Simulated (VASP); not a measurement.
# Vibrations of SmS: a test of the settings, part 2 of 2

How far do the zone-centre frequencies of SmS depend on the numerical settings? The starting structure is a computed structure from the Materials Project.

VASP 6.6.1.

Results so far: reference T1u 195.9 cm⁻¹.

### 3. Modes with a 6×6×6 mesh

Level of this step: LDA, DFT+U (Sm f 6 eV), spin-polarised from a ferromagnetic start; plane waves and PAW (Sm, S) (VASP).

Against step 2 the input has a 6×6×6 mesh.

Contents of INCAR:

```
SYSTEM = SmS
PREC = Accurate
ENCUT = 450
EDIFF = 1E-08
NELM = 100
ISMEAR = 1
SIGMA = 0.15
LREAL = .FALSE.
ALGO = Normal
GGA = CA
NBANDS = 18
ISPIN = 2
MAGMOM = 5 0
LDAU = .TRUE.
LDAUTYPE = 2
LDAUL = 3 -1
LDAUU = 6 0
LDAUJ = 0 0
LDAUPRINT = 1
LASPH = .TRUE.
LMAXMIX = 6
LORBIT = 11
LWAVE = .FALSE.
LCHARG = .FALSE.
KPAR = 2
IBRION = 6
NFREE = 2
POTIM = 0.015
NSW = 1
ISIF = 2
```

Contents of POSCAR:

```
SmS
1.0
    0.0000000000      2.9031436860      2.9031436860
    2.9031436860      0.0000000000      2.9031436860
    2.9031436860      2.9031436860      0.0000000000
Sm S
1 1
Direct
    0.5000000000      0.5000000000      0.5000000000
    0.0000000000      0.0000000000      0.0000000000
```

Contents of KPOINTS:

```
Automatic mesh
0
Gamma
6 6 6
0 0 0
```

PAW data sets: Sm and S (PBE family, release 64).

Started as:

```bash
$ mpirun -np 2 vasp_std
```

The program printed:

```text
[banner, memory and clock lines left out]
running    2 mpi-ranks, on    1 nodes
[...]
[... a notice as in an earlier step ...]

 LDA part: xc-table for (Slater(with rela. corr.)+CA(PZ))
 , standard interpolation
 POSCAR, INCAR and KPOINTS ok, starting setup
[...]
entering main loop
       N       E                     dE             d eps       ncg     rms          rms(c)
DAV:   1     0.140069810448E+03    0.14007E+03   -0.75513E+03  1408   0.396E+03
DAV:   2     0.136064502127E+02   -0.12646E+03   -0.11522E+03  1422   0.326E+02
DAV:   3    -0.810020115267E+01   -0.21707E+02   -0.21199E+02  1886   0.141E+02
DAV:   4    -0.102447130129E+02   -0.21445E+01   -0.20740E+01  2228   0.334E+01
[...]
DAV:  28    -0.174434286860E+02   -0.23328E-06   -0.50979E-07  2176   0.773E-03    0.393E-02
DAV:  29    -0.174434287160E+02   -0.30053E-07   -0.48907E-08  1846   0.313E-03    0.193E-02
DAV:  30    -0.174434287175E+02   -0.15057E-08   -0.19667E-08  1360   0.122E-03
   1 F= -.17443429E+02 E0= -.17443762E+02  d E =0.999056E-03  mag=     5.9868
[... from here on, the cycles between the ionic steps are left out ...]
   2 F= -.17443007E+02 E0= -.17443341E+02  d E =0.100070E-02  mag=     5.9869
   3 F= -.17443007E+02 E0= -.17443341E+02  d E =0.100071E-02  mag=     5.9869
   4 F= -.17443009E+02 E0= -.17443343E+02  d E =0.100073E-02  mag=     5.9869
   5 F= -.17443009E+02 E0= -.17443343E+02  d E =0.100073E-02  mag=     5.9869
 Finite differences progress:
  Degree of freedom:   2/  2
  Displacement:        2/  2
  Total:               4/  4
```

Wall time 68 s (2 MPI ranks of AMD EPYC 9R45, shared host); peak memory 0.36 GiB; 2.2 min of CPU time.

OUTCAR, selected parts (step 3):

```text
  Total       -0.0289396     -0.0355047     -0.0355047      0.0000000     -0.0000000      0.0000000
  in kB       -0.9474755     -1.1624138     -1.1624138      0.0000000     -0.0000000      0.0000000
  external PRESSURE =      -1.0907677 kB  Pullay stress =       0.0000000 kB

 POSITION                                       TOTAL-FORCE (eV/Angst)
 -----------------------------------------------------------------------------------
      2.90314      2.90314      2.90314        -0.055989      0.000000      0.000000
     -0.01500      0.00000      0.00000         0.055989      0.000000      0.000000
 -----------------------------------------------------------------------------------
    total drift:                               -0.000090     -0.000000     -0.000000

  FREE ENERGIE OF THE ION-ELECTRON SYSTEM (eV)
  ---------------------------------------------------
  free  energy   TOTEN  =       -17.4430089636 eV

  energy  without entropy=      -17.4440096955  energy(sigma->0) =      -17.44334254

 magnetization (x)
# of ion       s       p       d       f       tot
--------------------------------------------------
    1       -0.012  -0.070   0.064   5.718   5.701
    2       -0.007  -0.058   0.000   0.000  -0.064
--------------------------------------------------
tot         -0.018  -0.128   0.064   5.718   5.636

[... 1 part as in an earlier step ...]

[... 2 further parts left out ...]
[key lines of the parts left out:]
E-fermi :   3.9349
```

The last energy, forces and stress in OUTCAR belong to the last displaced cell, not to that of POSCAR.

With a 6×6×6 mesh the mode is T1u 196.1 cm⁻¹, +0.2 cm⁻¹ from the reference.

### 4. Modes with a cutoff of 340 eV

Against step 2 the input has ENCUT = 340.

Edit INCAR of step 3 so:

```diff
@@ -2,3 +2,3 @@
 PREC = Accurate
-ENCUT = 450
+ENCUT = 340
 EDIFF = 1E-08
```

POSCAR is that of step 3.

Contents of KPOINTS:

```
Automatic mesh
0
Gamma
12 12 12
0 0 0
```

Started as:

```bash
$ mpirun -np 2 vasp_std
```

The program printed:

```text
[... set-up lines as in an earlier step ...]
 entering main loop
       N       E                     dE             d eps       ncg     rms          rms(c)
DAV:   1     0.123677388235E+03    0.12368E+03   -0.66850E+03  6000   0.236E+03
DAV:   2     0.790998017781E+01   -0.11577E+03   -0.10672E+03  6196   0.254E+02
DAV:   3    -0.830191156667E+01   -0.16212E+02   -0.15901E+02  7692   0.977E+01
DAV:   4    -0.103000820435E+02   -0.19982E+01   -0.19491E+01  9514   0.266E+01
[...]
DAV:  24    -0.174359885801E+02   -0.12017E-06   -0.68198E-08  8758   0.348E-03    0.264E-02
DAV:  25    -0.174359885793E+02    0.82309E-09   -0.16131E-07  9242   0.478E-03    0.227E-03
DAV:  26    -0.174359885832E+02   -0.38717E-08   -0.34845E-08  7710   0.101E-03
   1 F= -.17435989E+02 E0= -.17436507E+02  d E =0.155607E-02  mag=     5.9949
[...]
2 F= -.17435569E+02 E0= -.17436087E+02  d E =0.155408E-02  mag=     5.9950
[...]
3 F= -.17435569E+02 E0= -.17436087E+02  d E =0.155390E-02  mag=     5.9950
[...]
4 F= -.17435570E+02 E0= -.17436088E+02  d E =0.155408E-02  mag=     5.9950
[...]
5 F= -.17435570E+02 E0= -.17436088E+02  d E =0.155408E-02  mag=     5.9950
 Finite differences progress:
  Degree of freedom:   2/  2
  Displacement:        2/  2
  Total:               4/  4
```

It took 4.4 min on 2 MPI ranks; peak memory 0.63 GiB.

Parts of OUTCAR (step 4):

```text
  Total        0.0476838      0.0412642      0.0412642      0.0000000      0.0000000      0.0000000
  in kB        1.5611545      1.3509795      1.3509795      0.0000000      0.0000000      0.0000000
  external PRESSURE =       1.4210378 kB  Pullay stress =       0.0000000 kB

 POSITION                                       TOTAL-FORCE (eV/Angst)
 -----------------------------------------------------------------------------------
      2.90314      2.90314      2.90314        -0.055815      0.000000      0.000000
     -0.01500      0.00000      0.00000         0.055815      0.000000      0.000000
 -----------------------------------------------------------------------------------
    total drift:                               -0.000120     -0.000000     -0.000000

  FREE ENERGIE OF THE ION-ELECTRON SYSTEM (eV)
  ---------------------------------------------------
  free  energy   TOTEN  =       -17.4355702749 eV

  energy  without entropy=      -17.4371243536  energy(sigma->0) =      -17.43608830

 magnetization (x)
# of ion       s       p       d       f       tot
--------------------------------------------------
    1       -0.012  -0.066   0.064   5.726   5.712
    2       -0.007  -0.057   0.000   0.000  -0.064
--------------------------------------------------
tot         -0.018  -0.123   0.064   5.726   5.649

[... 1 part as in an earlier step ...]

[... 2 further parts left out ...]
[key lines of the parts left out:]
E-fermi :   4.0272
```

With a cutoff of 340 eV the mode is T1u 195.7 cm⁻¹, -0.2 cm⁻¹ from the reference.

### 5. Modes with a 14×14×14 mesh

Against step 2 the input has a 14×14×14 mesh.

Edit INCAR of step 4 so:

```diff
@@ -2,3 +2,3 @@
 PREC = Accurate
-ENCUT = 340
+ENCUT = 450
 EDIFF = 1E-08
```

POSCAR is that of step 4.

Contents of KPOINTS:

```
Automatic mesh
0
Gamma
14 14 14
0 0 0
```

Started as:

```bash
$ mpirun -np 2 vasp_std
```

The program printed:

```text
[... set-up lines as in an earlier step ...]
 entering main loop
       N       E                     dE             d eps       ncg     rms          rms(c)
DAV:   1     0.136668405678E+03    0.13667E+03   -0.74794E+03  9090   0.402E+03
DAV:   2     0.121322954292E+02   -0.12454E+03   -0.11315E+03  9508   0.317E+02
DAV:   3    -0.822963569328E+01   -0.20362E+02   -0.19903E+02 12020   0.137E+02
DAV:   4    -0.102540724597E+02   -0.20244E+01   -0.19737E+01 14532   0.334E+01
[...]
DAV:  25    -0.174441923939E+02   -0.35091E-06   -0.21079E-06 12494   0.199E-02    0.227E-02
DAV:  26    -0.174441925091E+02   -0.11516E-06   -0.27264E-07 14178   0.673E-03    0.219E-02
DAV:  27    -0.174441925045E+02    0.46275E-08   -0.62994E-08 11926   0.368E-03
   1 F= -.17444193E+02 E0= -.17444682E+02  d E =0.146973E-02  mag=     5.9951
[...]
2 F= -.17443773E+02 E0= -.17444263E+02  d E =0.146967E-02  mag=     5.9952
[...]
3 F= -.17443773E+02 E0= -.17444263E+02  d E =0.146951E-02  mag=     5.9952
[...]
4 F= -.17443775E+02 E0= -.17444264E+02  d E =0.146972E-02  mag=     5.9952
[...]
5 F= -.17443775E+02 E0= -.17444264E+02  d E =0.146970E-02  mag=     5.9952
 Finite differences progress:
  Degree of freedom:   2/  2
  Displacement:        2/  2
  Total:               4/  4
```

Wall time 7 min (2 MPI ranks); peak memory 1.1 GiB; 14 min of CPU time.

Parts of OUTCAR (step 5):

```text
  Total        0.0190054      0.0126746      0.0126746     -0.0000000      0.0000000      0.0000000
  in kB        0.6222314      0.4149640      0.4149640     -0.0000000      0.0000000      0.0000000
  external PRESSURE =       0.4840531 kB  Pullay stress =       0.0000000 kB

 POSITION                                       TOTAL-FORCE (eV/Angst)
 -----------------------------------------------------------------------------------
      2.90314      2.90314      2.90314        -0.055693      0.000000      0.000000
     -0.01500      0.00000      0.00000         0.055693      0.000000      0.000000
 -----------------------------------------------------------------------------------
    total drift:                               -0.000179     -0.000000     -0.000000

  FREE ENERGIE OF THE ION-ELECTRON SYSTEM (eV)
  ---------------------------------------------------
  free  energy   TOTEN  =       -17.4437745023 eV

  energy  without entropy=      -17.4452442064  energy(sigma->0) =      -17.44426440

 magnetization (x)
# of ion       s       p       d       f       tot
--------------------------------------------------
    1       -0.012  -0.070   0.064   5.725   5.707
    2       -0.007  -0.057   0.000   0.000  -0.063
--------------------------------------------------
tot         -0.018  -0.127   0.064   5.725   5.643

[... 1 part as in an earlier step ...]

[... 2 further parts left out ...]
[key lines of the parts left out:]
E-fermi :   4.0295
```

With a 14×14×14 mesh the mode is T1u 195.6 cm⁻¹, -0.3 cm⁻¹ from the reference.

### 6. Comparison

| run | T1u | core minutes |
| --- | --- | --- |
| reference | 195.9 | 10.6 |
| a 6×6×6 mesh | 196.1 | 2.27 |
| a cutoff of 340 eV | 195.7 | 8.73 |
| a 14×14×14 mesh | 195.6 | 14.0 |

Modes are in cm⁻¹, degenerate ones as one, matched between runs by symmetry and order. A number in brackets counts the listed modes of one symmetry from the lowest. The symmetry labels come from an automatic analysis and can be wrong where levels nearly coincide. Core minutes are wall time times ranks of the run shown, on a shared host.

### 7. What came out

```yaml
t1u_reference: 195.9 cm⁻¹
t1u_a_6x6x6_mesh: 196.1 cm⁻¹
t1u_a_cutoff_of_340_ev: 195.7 cm⁻¹
t1u_a_14x14x14_mesh: 195.6 cm⁻¹
```

In words: The largest change comes with a 14×14×14 mesh: -0.3 cm⁻¹ in T1u. On finer settings the modes change by up to -0.3 cm⁻¹ in T1u with a 14×14×14 mesh. These runs have no gap; if the crystal is a semiconductor, they miss the splitting of its polar modes and hang more on mesh and smearing. Further runs on this material are not shown.

[Lines on the potential files, build, host, timing and source positions are cut from VASP's logs without a mark.]

[Logs are printed without paths, hosts, clocks, repeated set-up lines and the standing remarks that a program may print on its own settings, such as how far it seeks lower states.]

[Hosts, paths, dates, database ids (printed as entryN), source tags and the programs' standing remarks are cut or masked in the printed files.]
